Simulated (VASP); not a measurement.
# Li5Mg (P-62m) in VASP: a series of runs, part 2 of 2

VASP 6.6.1.

**3. Single point, PBEsol**

Input file INCAR:

```
SYSTEM = Li5Mg
PREC = Accurate
ENCUT = 520
EDIFF = 1E-6
ISMEAR = 1
SIGMA = 0.1
LREAL = .FALSE.
LASPH = .TRUE.
NELM = 60
ALGO = Normal
ISIF = 2
LWAVE = .FALSE.
LCHARG = .FALSE.
GGA = PS
NBANDS = 18
```

Input file KPOINTS:

```
Automatic mesh
0
G
  7 7 6
  0 0 0
```

Input file POSCAR:

```
Li5Mg
1.0
    5.2982849381      0.0000000000      0.0000000000
   -2.6491424690      4.5884493528      0.0000000000
    0.0000000000      0.0000000000      5.0782476762
Li Mg
5 1
Direct
    0.3356312495      0.0000000000      0.0000000000
    0.6666666667      0.3333333333      0.5000000000
    0.6643687505      0.6643687505      0.0000000000
    0.3333333333      0.6666666667      0.5000000000
    0.0000000000      0.3356312495      0.0000000000
    0.0000000000      0.0000000000      0.5000000000
```

Potentials or basis: VASP PAW PBE potentials, release 64 (Li_sv, Mg).

Command:

```bash
$ cat potpaw_PBE.64/Li_sv/POTCAR potpaw_PBE.64/Mg/POTCAR > POTCAR
$ mpirun -np 1 vasp_std > vasp.out
```

OUTCAR:

```text
SYSTEM = Li5Mg
   PREC = Accurate
   ENCUT = 520
   EDIFF = 1E-6
   ISMEAR = 1
   LREAL = .FALSE.
   LASPH = .TRUE.
   NELM = 60
   ISIF = 2
   GGA = PS

 ion  position               nearest neighbor table
   1  0.336  0.000  0.000-   6 3.10   6 3.10
   2  0.667  0.333  0.500-   6 3.06   6 3.06   6 3.06
   3  0.664  0.664  0.000-   6 3.10   6 3.10
   4  0.333  0.667  0.500-   6 3.06   6 3.06   6 3.06
   5  0.000  0.336  0.000-   6 3.10   6 3.10
   6  0.000  0.000  0.500-   2 3.06   4 3.06   4 3.06   2 3.06   2 3.06   4 3.06   5 3.10   5 3.10
                             3 3.10   3 3.10   1 3.10   1 3.10

  LATTYP: Found a hexagonal cell.
 ALAT       =     5.2982849381
 C/A-ratio  =     0.9584700966

  Lattice vectors:

 A1 = (   5.2982849381,   0.0000000000,   0.0000000000)
 A2 = (  -2.6491424690,   4.5884493528,   0.0000000000)
 A3 = (   0.0000000000,   0.0000000000,   5.0782476762)

Analysis of symmetry for initial positions (statically):
=====================================================================
 Subroutine PRICEL returns:
 Original cell was already a primitive cell.

[... 182 lines left out ...]
 fundamental gap:      0.0096482841
 Fermi energy:         0.9567892064

 k-point     1 :       0.0000    0.0000    0.0000
  band No.  band energies     occupation
      1     -44.9433      2.00000
      2     -44.9287      2.00000
      3     -44.9287      2.00000
      4     -44.7913      2.00000
      5     -44.7820      2.00000
      6      -3.3992      2.00000
[... 481 lines left out ...]
      5     -44.7859      2.00000
      6      -1.7948      2.00000
[... 10 lines left out ...]
     17       7.5859      0.00000
     18       8.3586      0.00000

 [... further k-points ...]

------------------------ aborting loop because EDIFF is reached ----------------------------------------

  FORCE on cell =-STRESS in cart. coord.  units (eV):
  Direction    XX          YY          ZZ          XY          YZ          ZX
  --------------------------------------------------------------------------------------
  -------------------------------------------------------------------------------------
  Total       -0.3083373     -0.3083373     -0.4820198     -0.0000000      0.0000000      0.0000000
  in kB       -4.0014882     -4.0014882     -6.2554755     -0.0000000      0.0000000      0.0000000
  external PRESSURE =      -4.7528173 kB  Pullay stress =       0.0000000 kB

 VOLUME and BASIS-vectors are now :
 -----------------------------------------------------------------------------
  energy-cutoff  :      520.00
  volume of cell :      123.46
      direct lattice vectors                 reciprocal lattice vectors
     5.298284938  0.000000000  0.000000000     0.188740321  0.108969275  0.000000000
    -2.649142469  4.588449353  0.000000000     0.000000000  0.217938550  0.000000000
     0.000000000  0.000000000  5.078247676     0.000000000  0.000000000  0.196918320

 POSITION                                       TOTAL-FORCE (eV/Angst)
 -----------------------------------------------------------------------------------
      1.77827      0.00000      0.00000        -0.020423     -0.000000      0.000000
      2.64914      1.52948      2.53912        -0.000000     -0.000000      0.000000
      1.76001      3.04842      0.00000         0.010212      0.017687      0.000000
     -0.00000      3.05897      2.53912        -0.000000     -0.000000      0.000000
     -0.88913      1.54003      0.00000         0.010212     -0.017687     -0.000000
      0.00000      0.00000      2.53912        -0.000000     -0.000000      0.000000
 -----------------------------------------------------------------------------------
    total drift:                                0.000000      0.000000      0.000000

  FREE ENERGIE OF THE ION-ELECTRON SYSTEM (eV)
  ---------------------------------------------------
  free  energy   TOTEN  =       -11.6741083250 eV

  energy  without entropy=      -11.6700986801  energy(sigma->0) =      -11.67277178
```

OSZICAR:

```text
N       E                     dE             d eps       ncg     rms          rms(c)
DAV:   1     0.693472744277E+02    0.69347E+02   -0.70007E+03  1152   0.867E+02
DAV:   2     0.664229880248E+01   -0.62705E+02   -0.59520E+02  1298   0.222E+02
DAV:   3    -0.108585629520E+02   -0.17501E+02   -0.17294E+02  2210   0.513E+01
DAV:   4    -0.116976480823E+02   -0.83909E+00   -0.83761E+00  1572   0.217E+01
DAV:   5    -0.117813647080E+02   -0.83717E-01   -0.83705E-01  1914   0.424E+00    0.124E+00
DAV:   6    -0.117046578501E+02    0.76707E-01   -0.59918E-02  1382   0.126E+00    0.728E-01
DAV:   7    -0.116757018519E+02    0.28956E-01   -0.43814E-02  1492   0.686E-01    0.179E-01
DAV:   8    -0.116741463544E+02    0.15555E-02   -0.37375E-03  1788   0.349E-01    0.411E-02
DAV:   9    -0.116741131926E+02    0.33162E-04   -0.26688E-04  1672   0.894E-02    0.226E-02
DAV:  10    -0.116741085828E+02    0.46098E-05   -0.11722E-05  1520   0.236E-02    0.337E-03
DAV:  11    -0.116741083250E+02    0.25775E-06   -0.19797E-06  1368   0.839E-03
   1 F= -.11674108E+02 E0= -.11672772E+02  d E =-.400964E-02
```

stdout:

```text
POSCAR found type information on POSCAR LiMg
 POSCAR found :  2 types and       6 ions
 scaLAPACK will be used
 -----------------------------------------------------------------------------
|                                                                             |
|                                                                             |
|     You enforced a specific xc type in the INCAR file but a different       |
|     I HOPE YOU KNOW WHAT YOU ARE DOING!                                     |
|                                                                             |
 -----------------------------------------------------------------------------

 LDA part: xc-table for (Slater+PW92), standard interpolation
 POSCAR, INCAR and KPOINTS ok, starting setup
 FFT: planning ... GRIDC
 FFT: planning ... GRID_SOFT
 FFT: planning ... GRID
 WAVECAR not read
 entering main loop
```

Run time: 87 s. Hardware: 1 thread of Intel Xeon 8259CL, shared host; peak memory 0.26 GiB.

What came out:

```
Free energy            : -11.6741 eV
Largest force          : 0.020 eV/Å
Band gap on the k mesh : zero (an odd number of electrons rules out a gap without spin polarisation)
```

Forces on the atoms (eV/Å):
```
Li  -0.020  0.000  0.000
Li   0.000  0.000  0.000
Li   0.010  0.018  0.000
Li   0.000  0.000  0.000
Li   0.010 -0.018  0.000
Mg   0.000  0.000  0.000
```

Levels at points of the mesh, in eV from the Fermi level:
```csv
k point,band 4,band 5,band 6,band 7,band 8,band 9,band 10,band 11,band 12,band 13
"(0.00, 0.00, 0.00)",-45.75,-45.74,-4.36,-0.39,1.02,1.02,1.35,1.83,1.83,2.14
"(0.00, 0.00, 0.50)",-45.75,-45.74,-3.58,-2.66,1.73,1.73,1.96,2.17,2.30,2.30
```

Caveat: the cutoff is under 1.25 times the usual one of these potentials, so pressure, stress and relaxed cells hold a basis-set (Pulay) error; the PAW data sets were made with another functional, which shifts forces and pressure a little.

**4. Relaxation of cell and atoms, r2SCAN**

This run uses another cell than the first one, of 20.29 Å³/atom.

Input file POSCAR:

```
Li5Mg
1.0
    5.2741255200      0.0000000000      0.0000000000
   -2.6370627600      4.5675266800      0.0000000000
    0.0000000000      0.0000000000      5.0531989800
Li Mg
5 1
Direct
    0.3322508107      0.0000000000      0.0000000000
    0.6666666709      0.3333333304      0.5000000000
    0.6677491895      0.6677491898      0.0000000000
    0.3333333291      0.6666666696      0.5000000000
   -0.0000000003      0.3322508102      0.0000000000
    0.0000000000      0.0000000000      0.5000000000
```

Input file INCAR.step1:

```
PREC     = Accurate       # precision mode
ENCUT    = 600            # plane-wave cutoff, eV
ISMEAR   = 1              # smearing method
SIGMA    = 0.1            # smearing width, eV
LREAL    = False          # projectors in reciprocal space
LASPH    = True           # aspherical terms in the spheres
NELM     = 80             # most SCF steps
GGA      = PE             # functional
ALGO     = Normal         # electronic algorithm
EDIFF    = 1E-4           # SCF threshold, eV
LWAVE    = True           # write WAVECAR
LCHARG   = False          # write CHGCAR
```

Input file INCAR.step2:

```
PREC     = Accurate       # precision mode
ENCUT    = 600            # plane-wave cutoff, eV
EDIFF    = 1E-6           # SCF threshold, eV
ISMEAR   = 1              # smearing method
SIGMA    = 0.1            # smearing width, eV
LREAL    = False          # projectors in reciprocal space
LASPH    = True           # aspherical terms in the spheres
NELM     = 80             # most SCF steps
ALGO     = Normal         # electronic algorithm
ISIF     = 3              # what is computed and relaxed
LWAVE    = False          # write WAVECAR
LCHARG   = False          # write CHGCAR
METAGGA  = R2SCAN         # meta-GGA
LMIXTAU  = True         
IBRION   = 2              # ionic algorithm
NSW      = 60             # ionic steps
EDIFFG   = -0.02          # ionic threshold
ISTART   = 1
```

Input file KPOINTS:

```
regular mesh
0
Gamma
  5 5 5
```

Command:

```bash
$ cat potpaw_PBE.64/Li_sv/POTCAR potpaw_PBE.64/Mg/POTCAR > POTCAR
$ cp INCAR.step1 INCAR
$ mpirun -np 1 vasp_std > vasp.out
$ cp INCAR.step2 INCAR
$ mpirun -np 1 vasp_std > vasp.out
```

Wall time 5.1 min (1 thread of Intel Xeon 8259CL, shared host); peak memory 0.29 GiB.

The run converged. Its results:

| Quantity | Value |
| --- | --- |
| Free energy | -16.2014 eV |
| Pressure after relaxing | 0.0 GPa |
| Largest force after relaxing | 0.006 eV/Å |
| Band gap on the k mesh | zero (an odd number of electrons rules out a gap without spin polarisation) |

Forces on the atoms (eV/Å):
```
Li  -0.006  0.000  0.000
Li   0.000  0.000  0.000
Li   0.003  0.005  0.000
Li   0.000  0.000  0.000
Li   0.003 -0.005  0.000
Mg   0.000  0.000  0.000
```

Stress tensor (GPa, compression positive):
```
 0.03  0.00  0.00
 0.00  0.03  0.00
 0.00  0.00 -0.13
```

Final structure:
```
CELL_PARAMETERS angstrom
5.27413 0.00000 0.00000
-2.63706 4.56753 0.00000
0.00000 0.00000 5.05320
ATOMIC_POSITIONS crystal
Li 0.33225 0.00000 0.00000
Li 0.66667 0.33333 0.50000
Li 0.66775 0.66775 0.00000
Li 0.33333 0.66667 0.50000
Li 0.00000 0.33225 0.00000
Mg 0.00000 0.00000 0.50000
```

Levels at points of the mesh, in eV from the Fermi level:
```tsv
k point	band 6	band 7	band 8	band 9	band 10	band 11
(0.00, 0.00, 0.00)	-4.83	-0.55	0.97	0.97	1.42	1.88
```

Caveat: the cutoff is under 1.25 times the usual one of these potentials, so pressure, stress and relaxed cells hold a basis-set (Pulay) error; the relaxation stopped at its first step, so nothing moved; the PAW data sets were made with another functional, which shifts forces and pressure a little.

**5. Overview**

```tsv
task	level	cell	k mesh	cutoff (eV)	gap on the mesh (eV)	largest force (eV/Å)
single point	r2SCAN	a = 5.298, b = 5.298, c = 5.078 Å, angles 90.0, 90.0, 120.0°, 6 atoms, atomic positions A	5 × 5 × 5	520	none	0.01
single point	PBEsol	a = 5.298, b = 5.298, c = 5.078 Å, angles 90.0, 90.0, 120.0°, 6 atoms, atomic positions A	7 × 7 × 6	520	none	0.02
relaxation of cell and atoms	r2SCAN	relaxed from a = 5.274, b = 5.274, c = 5.053 Å, angles 90.0, 90.0, 120.0°, 6 atoms, atomic positions B	5 × 5 × 5	600	none	0.01
```

Alike in all rows: potentials or basis VASP PAW PBE potentials, release 64 (Li_sv, Mg); no spin polarisation; smearing methfessel-paxton 0.1 eV.

Caveats: the cutoff is under 1.25 times the usual one of these potentials, so pressure, stress and relaxed cells hold a basis-set (Pulay) error; the PAW data sets were made with another functional, which shifts forces and pressure a little; the relaxation stopped at its first step, so nothing moved (at least some runs).

Absolute energies hang on the potentials; compare differences alone.
